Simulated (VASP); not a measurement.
# TiSb (P6_3/mmc) in VASP: further runs

The runs below take TiSb through single point, with r2SCAN.

All numbers are computed with VASP 6.6.1; they aren't measurements. Logs are shortened: lines on timing, memory, paths and dates and some standing lists are left out, and cuts for length are marked.

### 1 The cell of the first run

It takes space group P6_3/mmc (No. 194, hexagonal). Conventional cell: a = 4.013 Å, b = 4.013 Å, c = 6.257 Å, α = 90.00°, β = 90.00°, γ = 120.00°. Ti (site symmetry -3m) has 6 Sb at 2.80 Å and 2 Ti at 3.13 Å within 3.7 Å. Sb (site symmetry -6m2) has 6 Ti at 2.80 Å within 3.7 Å.

### 2 Single point, r2SCAN (biaxial strain in the a-b plane: -1.0 %, then relaxed in part)

File POSCAR:

```
TiSb
1.0
    4.0132432294      0.0000000000      0.0000000000
   -2.0066216147      3.4755705883      0.0000000000
    0.0000000000      0.0000000000      6.2566547721
Ti Sb
2 2
Direct
    0.0000000000      0.0000000000      0.0000000000
    0.0000000000      0.0000000000      0.5000000000
    0.3333333333      0.6666666667      0.2500000000
    0.6666666667      0.3333333333      0.7500000000
```

File INCAR.step1:

```
PREC = Accurate
ENCUT = 550
ISMEAR = 0
SIGMA = 0.1
LREAL = F
LASPH = T
NELM = 120
NBANDS = 25
GGA = PE
ALGO = Normal
EDIFF = 1E-5
LWAVE = T
LCHARG = F
GGA_COMPAT = F
```

File INCAR.step2:

```
PREC = Accurate
ENCUT = 550
EDIFF = 1E-6
ISMEAR = 0
SIGMA = 0.1
LREAL = F
LASPH = T
NELM = 120
ALGO = Normal
ISIF = 2
LWAVE = F
LCHARG = F
METAGGA = R2SCAN
LMIXTAU = T
NBANDS = 25
ISTART = 1
GGA_COMPAT = F
```

File KPOINTS:

```
regular mesh
0
Gamma
  12 12 8
```

Potentials or basis: VASP PAW PBE potentials, release 64 (Ti_sv, Sb).

Run with:

```
$ cat potpaw_PBE.64/Ti_sv/POTCAR potpaw_PBE.64/Sb/POTCAR > POTCAR
$ cp INCAR.step1 INCAR
$ mpirun -np 1 vasp_std > vasp.out
$ cp INCAR.step2 INCAR
$ mpirun -np 1 vasp_std > vasp.out
```

OUTCAR:

```text
PREC = Accurate
   ENCUT = 550
   EDIFF = 1E-6
   ISMEAR = 0
   LREAL = F
   LASPH = T
   NELM = 120
   ISIF = 2
   METAGGA = R2SCAN
   ISTART = 1

 ion  position               nearest neighbor table
   1  0.000  0.000  0.000-   3 2.80   4 2.80   4 2.80   3 2.80   4 2.80   3 2.80
   2  0.000  0.000  0.500-   3 2.80   4 2.80   4 2.80   3 2.80   4 2.80   3 2.80
   3  0.333  0.667  0.250-   1 2.80   2 2.80   1 2.80   2 2.80   1 2.80   2 2.80
   4  0.667  0.333  0.750-   1 2.80   2 2.80   1 2.80   2 2.80   1 2.80   2 2.80

  LATTYP: Found a hexagonal cell.
 ALAT       =     4.0132432294
 C/A-ratio  =     1.5590021373

  Lattice vectors:

 A1 = (   4.0132432294,   0.0000000000,   0.0000000000)
 A2 = (  -2.0066216147,   3.4755705883,   0.0000000000)
 A3 = (   0.0000000000,   0.0000000000,   6.2566547721)

Analysis of symmetry for initial positions (statically):
=====================================================================
 Subroutine PRICEL returns:
 Original cell was already a primitive cell.

 Routine SETGRP: Setting up the symmetry group for a
 hexagonal supercell.

 Subroutine GETGRP returns: Found 24 space group operations
 (whereof 12 operations were pure point group operations)
 out of a pool of 24 trial point group operations.

The static configuration has the point symmetry D_3d.
 The point group associated with its full space group is D_6h.

Analysis of symmetry for dynamics (positions and initial velocities):
=====================================================================
 Subroutine PRICEL returns:
 Original cell was already a primitive cell.

 Routine SETGRP: Setting up the symmetry group for a
 hexagonal supercell.

 Subroutine GETGRP returns: Found 24 space group operations
 (whereof 12 operations were pure point group operations)
 out of a pool of 24 trial point group operations.

The dynamic configuration has the point symmetry D_3d.
 The point group associated with its full space group is D_6h.

 Subroutine INISYM returns: Found 24 space group operations
 (whereof 12 operations are pure point group operations),
 and found     1 'primitive' translations

----------------------------------------------------------------------------------------

                                     Primitive cell

  volume of cell :      87.2698

  direct lattice vectors                    reciprocal lattice vectors
     4.013243229  0.000000000  0.000000000     0.249175029  0.143861270  0.000000000
    -2.006621615  3.475570588  0.000000000     0.000000000  0.287722541  0.000000000
     0.000000000  0.000000000  6.256654772     0.000000000  0.000000000  0.159829819

  length of vectors
     4.013243229  4.013243229  6.256654772     0.287722541  0.287722541  0.159829819

  position of ions in fractional coordinates (direct lattice)
     0.000000000  0.000000000  0.000000000
     0.000000000  0.000000000  0.500000000
     0.333333333  0.666666667  0.250000000
     0.666666667  0.333333333  0.750000000

  ion indices of the primitive-cell ions
   primitive index   ion index
                 1           1
                 2           2
                 3           3
                 4           4

----------------------------------------------------------------------------------------

 KPOINTS: regular mesh

Automatic generation of k-mesh.
 Grid dimensions read from file:
 generate k-points for:   12   12    8

 Generating k-lattice:

  Cartesian coordinates                     Fractional coordinates (reciprocal lattice)
     0.020764586  0.011988439  0.000000000     0.083333333  0.000000000  0.000000000
     0.000000000  0.023976878  0.000000000     0.000000000  0.083333333  0.000000000
     0.000000000  0.000000000  0.019978727     0.000000000  0.000000000  0.125000000

  Length of vectors
     0.023976878  0.023976878  0.019978727

  Shift w.r.t. Gamma in fractional coordinates (k-lattice)
     0.000000000  0.000000000  0.000000000

 Subroutine IBZKPT returns following result:
 ===========================================

 Found     95 irreducible k-points:

 Following reciprocal coordinates:
            Coordinates               Weight
  0.000000  0.000000  0.000000      1.000000
  0.083333  0.000000  0.000000      6.000000
  0.166667  0.000000  0.000000      6.000000
  0.250000  0.000000  0.000000      6.000000
  0.333333  0.000000  0.000000      6.000000
  0.416667  0.000000  0.000000      6.000000
[... 16 lines left out ...]
  0.250000  0.000000  0.125000     12.000000
  0.333333  0.000000  0.125000     12.000000
 [... further k-points ...]
   k-points           NKPTS =     95   k-points in BZ     NKDIM =     95   number of bands    NBANDS=     25
   number of dos      NEDOS =    301   number of ions     NIONS =      4
   total plane-waves  NPLWV =  49152
   dimension x,y,z NGX =    32 NGY =   32 NGZ =   48
   dimension x,y,z NGXF=    64 NGYF=   64 NGZF=   96
   ions per type =               2   2
   NGX,Y,Z   is equivalent  to a cutoff of  13.26, 13.26, 12.75 a.u.
   NGXF,Y,Z  is equivalent  to a cutoff of  26.51, 26.51, 25.51 a.u.
 SYSTEM =  unknown system
   PREC   = accura    normal or accurate (medium, high low for compatibility)
   ISTART =      1    job   : 0-new  1-cont  2-samecut
   ICHARG =      0    charge: 1-file 2-atom 10-const
   ISPIN  =      1    spin polarized calculation?
   LNONCOLLINEAR =      F non collinear calculations
   LSORBIT =      F    spin-orbit coupling
   LASPH  =      T    aspherical Exc in radial PAW
   ENCUT  =  550.0 eV  40.42 Ry    6.36 a.u.   7.67  7.67 11.96*2*pi/ulx,y,z
   NELM   =    120;   NELMIN=  2; NELMDL=  0     # of ELM steps
   EDIFF  = 0.1E-05   stopping-criterion for ELM
   LREAL  =      F    real-space projection
   EDIFFG = 0.1E-04   stopping-criterion for IOM
   NSW    =      0    number of steps for IOM
   IBRION =     -1    ionic relax: 0-MD 1-quasi-New 2-CG
   NFREE  =      0    steps in history (QN), initial steepest desc. (CG)
   ISIF   =      2    stress and relaxation
   ISYM   =      2    0-nonsym 1-usesym 2-fastsym
   POTIM  = 0.5000    time-step for ionic-motion
   TEBEG  =    0.0;   TEEND  =   0.0 temperature during run
   PSTRESS=    0.0 pullay stress
   NELECT =      34.0000    total number of electrons
   NUPDOWN=      -1.0000    fix difference up-down
   EMIN   =  10.00;   EMAX   =-10.00  energy-range for DOS
   EFERMI =   0.00;   METHOD = LEGACY
   ISMEAR =     0;   SIGMA  =   0.10  broadening in eV -4-tet -1-fermi 0-gaus
   EFERMI_NEDOS =   21; number of points for ismear=-14 and -15
   IALGO  =     38    algorithm
   IMIX   =      4    mixing-type and parameters
     AMIX     =   0.40;   BMIX     =  1.00
     AMIX_MAG =   1.60;   BMIX_MAG =  1.00
  volume/ion in A,a.u.               =      21.82       147.23
  Fermi-wavevector in a.u.,A,eV,Ry     =   1.195675  2.259498 19.451421  1.429639
  Thomas-Fermi vector in A             =   2.331635
   LORBIT       =      0    0 simple, 1 ext, 2 COOP (PROOUT), +10 PAW based schemes
   METAGGA = R2SCAN    functional components
   LHFCALC =     F    Hartree Fock is set to
   AEXX    =    0.0000 exact exchange contribution
   IVDW    =     0    specifies the selected vdW correction
   LEPSILON=     F    determine dielectric tensor
   LRPA    =     F    only Hartree local field effects (RPA)
 non-spin polarized calculation
 Gauss-broadening in eV      SIGMA  =   0.10
  energy-cutoff  :      550.00
  volume of cell :       87.27
 maximum number of plane-waves:      2592
 NGX is ok and might be reduce to    32
   NGX = 15   NGY = 15   NGZ = 23

 number of electron      34.0000003 magnetization

 Free energy of the ion-electron system (eV)
  ---------------------------------------------------
  ext. energy  EPLUGINS =         0.00000000
  ---------------------------------------------------
  free energy    TOTEN  =       -79.57622016 eV

  energy without entropy =      -79.56041580  energy(sigma->0) =      -79.56831798

 E-fermi :   8.6855     XC(G=0): -11.3059

 val. band max:        8.6792460582   @ k =   0.2500   0.1667   0.5000
 cond. band min:       8.7003718102   @ k =   0.0833   0.0833   0.3750
 fundamental gap:      0.0211257520
 Fermi energy:         8.6854736212

 k-point     1 :       0.0000    0.0000    0.0000
  band No.  band energies     occupation
      1     -51.1964      2.00000
      2     -51.1779      2.00000
      3     -26.5042      2.00000
      4     -26.5042      2.00000
      5     -26.4829      2.00000
      6     -26.4829      2.00000
[... 17 lines left out ...]
     24      11.5205      0.00000
     25      12.7900      0.00000

 k-point     2 :       0.0833    0.0000    0.0000
  band No.  band energies     occupation
      1     -51.1963      2.00000
      2     -51.1778      2.00000
      3     -26.5061      2.00000
      4     -26.5047      2.00000
      5     -26.4844      2.00000
      6     -26.4832      2.00000
[... 17 lines left out ...]
     24      11.4992      0.00000
     25      12.5371      0.00000

 k-point     3 :       0.1667    0.0000    0.0000
  band No.  band energies     occupation
      1     -51.1960      2.00000
      2     -51.1776      2.00000
      3     -26.5113      2.00000
      4     -26.5060      2.00000
      5     -26.4885      2.00000
      6     -26.4839      2.00000
[... 17 lines left out ...]
     24      11.5497      0.00000
     25      12.0209      0.00000

 k-point     4 :       0.2500    0.0000    0.0000
  band No.  band energies     occupation
      1     -51.1956      2.00000
      2     -51.1772      2.00000
      3     -26.5183      2.00000
      4     -26.5078      2.00000
      5     -26.4940      2.00000
      6     -26.4849      2.00000
[... 17 lines left out ...]
     24      11.5314      0.00000
     25      12.1469      0.00000
[... 477 lines left out ...]
 k-point    22 :       0.1667    0.0000    0.1250
  band No.  band energies     occupation
      1     -51.1953      2.00000
      2     -51.1783      2.00000
      3     -26.5104      2.00000
      4     -26.5051      2.00000
      5     -26.4893      2.00000
      6     -26.4848      2.00000
[... 17 lines left out ...]
     24      11.3041      0.00000
     25      12.0871      0.00000

 k-point    23 :       0.2500    0.0000    0.1250
  band No.  band energies     occupation
      1     -51.1949      2.00000
      2     -51.1779      2.00000
      3     -26.5174      2.00000
      4     -26.5069      2.00000
      5     -26.4949      2.00000
      6     -26.4858      2.00000
[... 17 lines left out ...]
     24      11.4300      0.00000
     25      12.1511      0.00000

 k-point    24 :       0.3333    0.0000    0.1250
  band No.  band energies     occupation
      1     -51.1945      2.00000
      2     -51.1775      2.00000
      3     -26.5244      2.00000
      4     -26.5087      2.00000
      5     -26.5005      2.00000
      6     -26.4869      2.00000
[... 17 lines left out ...]
     24      11.3413      0.00000
     25      12.3774      0.00000

 [... further k-points ...]

------------------------ aborting loop because EDIFF is reached ----------------------------------------

  FORCE on cell =-STRESS in cart. coord.  units (eV):
  Direction    XX          YY          ZZ          XY          YZ          ZX
  --------------------------------------------------------------------------------------
  -------------------------------------------------------------------------------------
  Total        0.7364459      0.7364459      0.1578273      0.0000000      0.0000000      0.0000000
  in kB       13.5203413     13.5203413      2.8975361      0.0000000      0.0000000      0.0000000
  external PRESSURE =       9.9794063 kB  Pullay stress =       0.0000000 kB

 VOLUME and BASIS-vectors are now :
 -----------------------------------------------------------------------------
  energy-cutoff  :      550.00
  volume of cell :       87.27
      direct lattice vectors                 reciprocal lattice vectors
     4.013243229  0.000000000  0.000000000     0.249175029  0.143861270  0.000000000
    -2.006621615  3.475570588  0.000000000     0.000000000  0.287722541  0.000000000
     0.000000000  0.000000000  6.256654772     0.000000000  0.000000000  0.159829819

 POSITION                                       TOTAL-FORCE (eV/Angst)
 -----------------------------------------------------------------------------------
      0.00000      0.00000      0.00000        -0.000000      0.000000      0.000000
      0.00000      0.00000      3.12833        -0.000000      0.000000      0.000000
     -0.00000      2.31705      1.56416         0.000000      0.000000      0.000000
      2.00662      1.15852      4.69249         0.000000      0.000000     -0.000000
 -----------------------------------------------------------------------------------
    total drift:                                0.000000     -0.000000      0.000000

  FREE ENERGIE OF THE ION-ELECTRON SYSTEM (eV)
  ---------------------------------------------------
  free  energy   TOTEN  =       -79.5762201562 eV

  energy  without entropy=      -79.5604158034  energy(sigma->0) =      -79.56831798
```

Wall time 19 min (1 thread of Oxide Virtual Turin-like, shared host); peak memory 0.33 GiB.

Results:

```yaml
Free_energy: -79.5762 eV
Pressure: 1.0 GPa
Band_gap_on_the_k_mesh: zero (bands 17 and 18 overlap by 0.56 eV)
```

Stress tensor (GPa, compression positive):
```
1.35 0.00 0.00
0.00 1.35 0.00
0.00 0.00 0.29
```

Caveat: the cell differs from its parent crystal (biaxial strain in the a-b plane: -1.0 %, then relaxed in part); the PAW data sets were made with another functional, which shifts forces and pressure a little; spin-orbit coupling is left out, which moves the levels of the heavy elements.

### 3 Single point, r2SCAN (biaxial strain in the a-b plane: +2.0 %)

File POSCAR:

```
TiSb
1.0
    4.1348566606      0.0000000000      0.0000000000
   -2.0674283303      3.5808909091      0.0000000000
    0.0000000000      0.0000000000      6.1154499937
Ti Sb
2 2
Direct
    0.0000000000      0.0000000000      0.0000000000
    0.0000000000      0.0000000000      0.5000000000
    0.3333333333      0.6666666667      0.2500000000
    0.6666666667      0.3333333333      0.7500000000
```

File INCAR.step1:

```
SYSTEM = TiSb
PREC = Accurate ; ENCUT = 550
ISMEAR = 0 ; SIGMA = 0.1
LREAL = .False. ; LASPH = .True.
NELM = 120 ; NBANDS = 25
GGA = PE ; ALGO = Normal
EDIFF = 1E-5 ; LWAVE = .True.
LCHARG = .False. ; GGA_COMPAT = .False.
```

File INCAR.step2:

```
SYSTEM = TiSb
PREC = Accurate ; ENCUT = 550
EDIFF = 1E-6 ; ISMEAR = 0
SIGMA = 0.1 ; LREAL = .False.
LASPH = .True. ; NELM = 120
ALGO = Normal ; ISIF = 2
LWAVE = .False. ; LCHARG = .True.
METAGGA = R2SCAN ; LMIXTAU = .True.
LELF = .True. ; LVHAR = .True.
NBANDS = 25 ; ISTART = 1
GGA_COMPAT = .False.
```

File KPOINTS:

```
Automatic mesh
0
Gamma
  12 12 8
  0 0 0
```

Potentials or basis: VASP PAW PBE potentials, release 64 (Ti_sv, Sb).

Run with:

```
$ cat potpaw_PBE.64/Ti_sv/POTCAR potpaw_PBE.64/Sb/POTCAR > POTCAR
$ cp INCAR.step1 INCAR
$ mpirun -np 1 vasp_std > vasp.out
$ cp INCAR.step2 INCAR
$ mpirun -np 1 vasp_std > vasp.out
```

Run time: 13 min. Hardware: 1 thread of Oxide Virtual Turin-like, shared host; peak memory 0.33 GiB.

It converged, with:

| Property | Result |
| --- | --- |
| Free energy | -79.5594 eV |
| Pressure | -2.0 GPa |
| Band gap on the k mesh | zero (bands 17 and 18 overlap by 0.65 eV) |

Stress tensor (GPa, compression positive):
```
-2.61  0.00  0.00
 0.00 -2.61  0.00
 0.00  0.00 -0.89
```

Levels at points of the mesh, in eV from the Fermi level:
```tsv
k point	band 14	band 15	band 16	band 17	band 18	band 19	band 20	band 21
(0.00, 0.00, 0.00)	-1.30	-0.31	-0.31	-0.06	-0.06	0.65	0.65	1.44
(0.50, 0.00, 0.00)	-3.01	-2.66	-1.97	-1.43	0.59	0.59	0.70	0.97
(0.00, 0.00, 0.50)	-2.06	-2.06	-2.06	0.30	0.30	0.30	0.30	0.93
(0.50, 0.00, 0.50)	-2.33	-2.11	-2.11	-0.04	-0.04	0.77	0.77	0.95
```

Caveat: the cell differs from its parent crystal (biaxial strain in the a-b plane: +2.0 %); the PAW data sets were made with another functional, which shifts forces and pressure a little; spin-orbit coupling is left out, which moves the levels of the heavy elements.

[end of part 1 of 2]

The gap in the log of VASP goes by the Fermi energy; the results here count the filled bands.